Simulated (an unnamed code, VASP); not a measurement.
## SnH8N2Cl6 (Panichiite) in two plane-wave programs

One calculation is typed for both programs; each brings its own data sets. How far apart do they land? The two relaxations start from unlike cells of this crystal (the structure described is the unnamed code's start), so only their ends are compared.

Program: the unnamed code. Level of theory: plane waves, with VASP 6.6.1 beside it; PBEsol with D3(BJ). Results are calculated unless marked as measured.

## (1) The starting structure

The structure is cubic, space group Fm-3m (No. 225). Conventional cell: a = 10.064 Å, b = 10.064 Å, c = 10.064 Å, α = 90.00°, β = 90.00°, γ = 90.00°. Nearest to Sn lie 6 Cl at 2.43 Å. Nearest to Cl lie 1 Sn at 2.43 Å. N has 4 H at 0.99 Å nearest. Nearest to H lie 1 N at 0.99 Å. Farther neighbours and most contacts between anions are not listed.

## (2) VASP: relaxation of cell and atoms, PBEsol with D3(BJ)

The relaxed volume is the usual yardstick between codes: in a stiff, nearly cubic crystal its relative difference is about their pressure difference at one cell divided by the bulk modulus.

Lines of VASP's logs that name or quote its potential files are left out.

File INCAR:

```
SYSTEM = SnH8N2Cl6
PREC = Accurate
ENCUT = 600
EDIFF = 1E-07
NELM = 120
ISMEAR = 0
SIGMA = 0.01
LREAL = .FALSE.
ALGO = Normal
GGA = PS
IVDW = 12
NBANDS = 54
LORBIT = 11
LWAVE = .FALSE.
LCHARG = .FALSE.
ISIF = 3
IBRION = 2
NSW = 80
EDIFFG = -0.005
LASPH = .TRUE.
GGA_COMPAT = .FALSE.
NELMIN = 4
EFERMI = MIDGAP
KPAR = 4
```

File POSCAR:

```
SnH8N2Cl6
1.0
    0.0000000000      4.8825343013      4.8825343013
    4.8825343013      0.0000000000      4.8825343013
    4.8825343013      4.8825343013      0.0000000000
Sn Cl N H
1 6 2 8
Direct
    0.0000000000      0.0000000000      0.0000000000
    0.7503496290      0.7503496290      0.2496503710
    0.2496503710      0.2496503710      0.7503496290
    0.7503496290      0.2496503710      0.2496503710
    0.7503496290      0.2496503710      0.7503496290
    0.2496503710      0.7503496290      0.7503496290
    0.2496503710      0.7503496290      0.2496503710
    0.7500000000      0.7500000000      0.7500000000
    0.2500000000      0.2500000000      0.2500000000
    0.6886322400      0.6886322400      0.9341032800
    0.3113677600      0.0658967200      0.3113677600
    0.6886322400      0.6886322400      0.6886322400
    0.0658967200      0.3113677600      0.3113677600
    0.6886322400      0.9341032800      0.6886322400
    0.3113677600      0.3113677600      0.0658967200
    0.9341032800      0.6886322400      0.6886322400
    0.3113677600      0.3113677600      0.3113677600
```

File KPOINTS:

```
Automatic mesh
0
Gamma
3 3 3
0 0 0
```

Potentials, in the order of the species: Sn_d, Cl, N and H (PBE family, release 64).

On the command line:

```bash
> mpirun -np 4 vasp_std
```

Numbers of over 12 decimals in the logs are rounded to 6 here.

Log:

```text
[banner, memory and clock lines left out]
running    4 mpi-ranks, on    1 nodes
 distrk:  each k-point on    1 cores,    4 groups
 distr:  one band on    1 cores,    1 groups

 POSCAR found type information on POSCAR SnClN H
 POSCAR found :  4 types and      17 ions
|                                                                             |
|               ----> ADVICE to this user running VASP <----                  |
|                                                                             |
|     You have a (more or less) 'large supercell' and for larger cells it     |
|     might be more efficient to use real-space projection operators.         |
|     Therefore, try LREAL= Auto in the INCAR file.                           |
|     Mind: For very accurate calculation, you might also keep the            |
|     reciprocal projection scheme (i.e. LREAL=.FALSE.).                      |
|                                                                             |

|                                                                             |
|               ----> ADVICE to this user running VASP <----                  |
|                                                                             |
|     You enforced a specific xc type in the INCAR file but a different       |
|     [... a line on the potential file left out ...]
|     I HOPE YOU KNOW WHAT YOU ARE DOING!                                     |
|                                                                             |

 LDA part: xc-table for (Slater+PW92), standard interpolation
 POSCAR, INCAR and KPOINTS ok, starting setup
 FFT: planning ... GRIDC
 FFT: planning ... GRID_SOFT
 FFT: planning ... GRID
 WAVECAR not read
 entering main loop
       N       E                     dE             d eps       ncg     rms          rms(c)
DAV:   1     0.704812043186E+03    0.70481E+03   -0.35228E+04   438   0.151E+03
DAV:   2     0.361159217451E+02   -0.66870E+03   -0.62352E+03   496   0.360E+02
DAV:   3    -0.712416346490E+02   -0.10736E+03   -0.10562E+03   520   0.150E+02
DAV:   4    -0.762422416187E+02   -0.50006E+01   -0.49685E+01   544   0.360E+01
DAV:   5    -0.763869839838E+02   -0.14474E+00   -0.14442E+00   576   0.611E+00    0.152E+01
DAV:   6    -0.729016747886E+02    0.34853E+01   -0.68753E+00   562   0.136E+01    0.864E+00
DAV:   7    -0.727745399392E+02    0.12713E+00   -0.11383E+00   560   0.441E+00    0.466E+00
DAV:   8    -0.727699910241E+02    0.45489E-02   -0.12651E-01   536   0.174E+00    0.508E-01
DAV:   9    -0.727671097093E+02    0.28813E-02   -0.16135E-02   600   0.716E-01    0.225E-01
DAV:  10    -0.727680974010E+02   -0.98769E-03   -0.43594E-03   488   0.274E-01    0.103E-01
DAV:  11    -0.727681195366E+02   -0.22136E-04   -0.29354E-04   560   0.875E-02    0.550E-02
DAV:  12    -0.727681578989E+02   -0.38362E-04   -0.74835E-05   504   0.481E-02    0.151E-02
DAV:  13    -0.727681686969E+02   -0.10798E-04   -0.16498E-05   528   0.212E-02    0.377E-03
DAV:  14    -0.727681690312E+02   -0.33436E-06   -0.27053E-06   536   0.655E-03    0.248E-03
DAV:  15    -0.727681690400E+02   -0.87939E-08   -0.85719E-08   416   0.158E-03
   1 F= -.74316425E+02 E0= -.74316425E+02  d E =-.743164E+02
 curvature:   0.00 expect dE= 0.000E+00 dE for cont linesearch  0.000E+00
 trial: gam= 0.00000 g(F)=  0.146E-04 g(S)=  0.158E-04 ort = 0.000E+00 (trialstep = 0.100E+01)
 search vector abs. value=  0.304E-04
 bond charge predicted
       N       E                     dE             d eps       ncg     rms          rms(c)
DAV:   1    -0.727676430015E+02    0.52603E-03   -0.15057E-03   632   0.241E-01    0.498E-02
DAV:   2    -0.727676014048E+02    0.41597E-04   -0.94458E-05   640   0.541E-02    0.180E-02
DAV:   3    -0.727675936595E+02    0.77453E-05   -0.22053E-05   640   0.268E-02    0.799E-03
DAV:   4    -0.727675941663E+02   -0.50673E-06   -0.12162E-06   640   0.740E-03    0.482E-03
DAV:   5    -0.727675950425E+02   -0.87626E-06   -0.24048E-07   432   0.438E-03    0.150E-03
DAV:   6    -0.727675953555E+02   -0.31293E-06   -0.86646E-08   320   0.140E-03    0.598E-04
DAV:   7    -0.727675954179E+02   -0.62403E-07   -0.72608E-09   288   0.511E-04
   2 F= -.74316425E+02 E0= -.74316425E+02  d E =0.195552E-06
 trial-energy change:    0.000000  1 .order    0.000000   -0.000030    0.000031
 step:   0.4946(harm=  0.4946)  dis= 0.00008  next Energy=   -74.316432 (dE=-0.751E-05)
 bond charge predicted
       N       E                     dE             d eps       ncg     rms          rms(c)
DAV:   1    -0.727679058521E+02   -0.31050E-03   -0.38369E-04   626   0.122E-01    0.251E-02
DAV:   2    -0.727678965587E+02    0.92934E-05   -0.24148E-05   640   0.273E-02    0.909E-03
DAV:   3    -0.727678944667E+02    0.20920E-05   -0.56323E-06   640   0.135E-02    0.404E-03
DAV:   4    -0.727678938333E+02    0.63342E-06   -0.26487E-07   458   0.373E-03    0.230E-03
DAV:   5    -0.727678932482E+02    0.58508E-06   -0.89341E-08   352   0.215E-03    0.833E-04
DAV:   6    -0.727678930892E+02    0.15908E-06   -0.53406E-08   306   0.135E-03    0.381E-04
DAV:   7    -0.727678930667E+02    0.22485E-07   -0.65019E-09   270   0.478E-04
   3 F= -.74316432E+02 E0= -.74316432E+02  d E =-.761028E-05
 curvature:  -0.25 expect dE=-0.636E-06 dE for cont linesearch -0.716E-10
 trial: gam= 0.08149 g(F)=  0.183E-05 g(S)=  0.738E-06 ort = 0.938E-07 (trialstep = 0.899E+00)
 search vector abs. value=  0.279E-05
 reached required accuracy - stopping structural energy minimisation
```

From OUTCAR (step 2):

```text
ion  position               nearest neighbor table
   1  0.000  0.000  0.000-   2 2.44   3 2.44   4 2.44   5 2.44   6 2.44   7 2.44
   2  0.750  0.750  0.250-   1 2.44
   3  0.250  0.250  0.750-   1 2.44
   4  0.750  0.250  0.250-   1 2.44
   5  0.750  0.250  0.750-   1 2.44
   6  0.250  0.750  0.750-   1 2.44
   7  0.250  0.750  0.250-   1 2.44
   8  0.750  0.750  0.750-  10 1.04  14 1.04  16 1.04  12 1.04
   9  0.250  0.250  0.250-  11 1.04  13 1.04  15 1.04  17 1.04
  10  0.689  0.689  0.934-   8 1.04
  11  0.311  0.066  0.311-   9 1.04
  12  0.689  0.689  0.689-   8 1.04
  13  0.066  0.311  0.311-   9 1.04
  14  0.689  0.934  0.689-   8 1.04
  15  0.311  0.311  0.066-   9 1.04
  16  0.934  0.689  0.689-   8 1.04
  17  0.311  0.311  0.311-   9 1.04

  LATTYP: Found a face centered cubic cell.
 ALAT       =     9.7650686026

 Subroutine GETGRP returns: Found 48 space group operations
 (whereof 48 operations were pure point group operations)

The static configuration has the point symmetry O_h .

 Found      4 irreducible k-points:

   k-points           NKPTS =      4   k-points in BZ     NKDIM =      4   number of bands    NBANDS=     54

   dimension x,y,z NGX =    56 NGY =   56 NGZ =   56
   dimension x,y,z NGXF=   112 NGYF=  112 NGZF=  112

   ENCUT  =  600.0 eV  44.10 Ry    6.64 a.u.  13.79 13.79 13.79*2*pi/ulx,y,z

   NELECT =      74.0000    total number of electrons

 k-points in reciprocal lattice and weights: Automatic mesh
   0.00000000  0.00000000  0.00000000       0.037
   0.33333333  0.00000000  0.00000000       0.296
   0.33333333  0.33333333  0.00000000       0.222
  -0.33333333  0.33333333  0.00000000       0.444

 Edisp (eV)   -1.54883

 average (electrostatic) potential at core
       1-104.9285       2 -92.9957       3 -92.9957       4 -92.9957       5 -92.9957
       6 -92.9957       7 -92.9957       8 -68.6532       9 -68.6532      10 -37.0503
      11 -37.0503      12 -37.0503      13 -37.0503      14 -37.0503      15 -37.0503
      16 -37.0503      17 -37.0503

 E-fermi :   1.8431

 k-point     1 :       0.0000    0.0000    0.0000
  band No.  band energies     occupation
    ...
     33       0.3037      2.00000
     34       0.3037      2.00000
     35       0.7775      2.00000
     36       0.7775      2.00000
     37       0.7775      2.00000
     38       2.9088      0.00000
     39       6.1051      0.00000
     40       6.9064      0.00000
     41       6.9064      0.00000
     42       6.9064      0.00000
    ...

 k-point     2 :       0.3333    0.0000    0.0000
  band No.  band energies     occupation
    ...
     33       0.3099      2.00000
     34       0.3099      2.00000
     35       0.5353      2.00000
     36       0.5353      2.00000
     37       0.5454      2.00000
     38       3.7623      0.00000
     39       6.7991      0.00000
     40       7.0294      0.00000
     41       7.6056      0.00000
     42       7.8962      0.00000
    ...

 k-point     3 :       0.3333    0.3333    0.0000
  band No.  band energies     occupation
    ...
     33       0.0947      2.00000
     34       0.1151      2.00000
     35       0.1151      2.00000
     36       0.1266      2.00000
     37       0.7638      2.00000
     38       4.0391      0.00000
     39       7.3383      0.00000
     40       7.6937      0.00000
     41       7.6937      0.00000
     42       7.9956      0.00000
    ...

 Edisp (eV)   -1.54854

  Total      -0.00931    -0.00931    -0.00931     0.00000    -0.00000    -0.00000
  in kB      -0.06408    -0.06408    -0.06408     0.00000    -0.00000    -0.00000
  external pressure =       -0.06 kB  Pullay stress =        0.00 kB

  energy-cutoff  :      600.00
  volume of cell :      232.75
      direct lattice vectors                 reciprocal lattice vectors
     0.000000000  4.882239400  4.882239400    -0.102412020  0.102412020  0.102412020
     4.882239400  0.000000000  4.882239400     0.102412020 -0.102412020  0.102412020
     4.882239400  4.882239400 -0.000000000     0.102412020  0.102412020 -0.102412020

 POSITION                                       TOTAL-FORCE (eV/Angst)
 -----------------------------------------------------------------------------------
      0.00000      0.00000     -0.00000        -0.000000     -0.000000      0.000000
      4.88224      4.88224      7.32685        -0.000000     -0.000000      0.000973
      4.88224      4.88224      2.43763        -0.000000     -0.000000     -0.000973
      2.43763      4.88224      4.88224        -0.000973     -0.000000      0.000000
      4.88224      7.32685      4.88224        -0.000000      0.000973      0.000000
      7.32685      4.88224      4.88224         0.000973     -0.000000      0.000000
      4.88224      2.43763      4.88224        -0.000000     -0.000973      0.000000
      7.32336      7.32336      7.32336        -0.000000     -0.000000      0.000000
      2.44112      2.44112      2.44112        -0.000000     -0.000000      0.000000
      7.92251      7.92251      6.72421         0.001160      0.001160     -0.001160
      1.84197      3.04027      1.84197        -0.001160      0.001160     -0.001160
      6.72421      6.72421      6.72421        -0.001160     -0.001160     -0.001160
      3.04027      1.84197      1.84197         0.001160     -0.001160     -0.001160
      7.92251      6.72421      7.92251         0.001160     -0.001160      0.001160
      1.84197      1.84197      3.04027        -0.001160     -0.001160      0.001160
      6.72421      7.92251      7.92251        -0.001160      0.001160      0.001160
      3.04027      3.04027      3.04027         0.001160      0.001160      0.001160
 -----------------------------------------------------------------------------------
    total drift:                               -0.000000     -0.000000      0.000000

  FREE ENERGIE OF THE ION-ELECTRON SYSTEM (eV)
  ---------------------------------------------------
  free  energy   TOTEN  =       -74.3164323495 eV

  energy  without entropy=      -74.3164323495  energy(sigma->0) =      -74.31643235

 reached required accuracy - stopping structural energy minimisation

 total charge
# of ion       s       p       d       tot
------------------------------------------
    1        0.960   1.027  10.220  12.207
    2        1.595   3.502   0.000   5.097
    3        1.595   3.502   0.000   5.097
    4        1.595   3.502   0.000   5.097
    5        1.595   3.502   0.000   5.097
    6        1.595   3.502   0.000   5.097
    7        1.595   3.502   0.000   5.097
    8        1.221   2.822   0.000   4.042
    9        1.221   2.822   0.000   4.042
   10        0.590   0.080   0.000   0.671
   11        0.590   0.080   0.000   0.671
   12        0.590   0.080   0.000   0.671
   13        0.590   0.080   0.000   0.671
   14        0.590   0.080   0.000   0.671
   15        0.590   0.080   0.000   0.671
   16        0.590   0.080   0.000   0.671
   17        0.590   0.080   0.000   0.671
--------------------------------------------------
tot         17.697  28.323  10.220  56.239

[... 1 further part left out ...]
```

CONTCAR:

```
SnH8N2Cl6
   1.00000000000000
     0.0000000000000000    4.8822394003494525    4.8822394003494525
     4.8822394003494525    0.0000000000000000    4.8822394003494525
     4.8822394003494525    4.8822394003494525   -0.0000000000000000
  Sn              Cl              N               H
     1     6     2     8
Direct
     0.0000000000000000    0.0000000000000000    0.0000000000000000
     0.7503576191739600    0.7503576191739600    0.2496423808260399
     0.2496423808260399    0.2496423808260399    0.7503576191739600
     0.7503576191739600    0.2496423808260399    0.2496423808260399
     0.7503576191739600    0.2496423808260399    0.7503576191739600
     0.2496423808260399    0.7503576191739600    0.7503576191739600
     0.2496423808260399    0.7503576191739600    0.2496423808260399
     0.7500000000000000    0.7500000000000000    0.7500000000000000
     0.2500000000000000    0.2500000000000000    0.2500000000000000
     0.6886399481734392    0.6886399481734392    0.9340801554796754
     0.3113600518265608    0.0659198445203246    0.3113600518265608
     0.6886399481734392    0.6886399481734392    0.6886399481734392
     0.0659198445203246    0.3113600518265608    0.3113600518265608
     0.6886399481734392    0.9340801554796754    0.6886399481734392
     0.3113600518265608    0.3113600518265608    0.0659198445203246
     0.9340801554796754    0.6886399481734392    0.6886399481734392
     0.3113600518265608    0.3113600518265608    0.3113600518265608
```

The gap is read on the k-mesh alone, so it is an upper bound where the band edges lie off the mesh. The PAW data sets were made with PBE, which is usual practice but a small mismatch for other functionals. The run keeps the 48 symmetry operations of its start, so it cannot find a distortion of lower symmetry.

(Continued in part 2 of 2.)

[Lines on the potential files, build, host, timing and source positions are cut from VASP's logs without a mark.]

[Logs are printed without paths, hosts, clocks, repeated set-up lines and the standing remarks that a program may print on its own settings, such as how far it seeks lower states.]

[Hosts, paths, dates, database ids (printed as entryN), source tags and the programs' standing remarks are cut or masked in the printed files.]

[VASP runs that did not converge can be left out without a line of their own.]
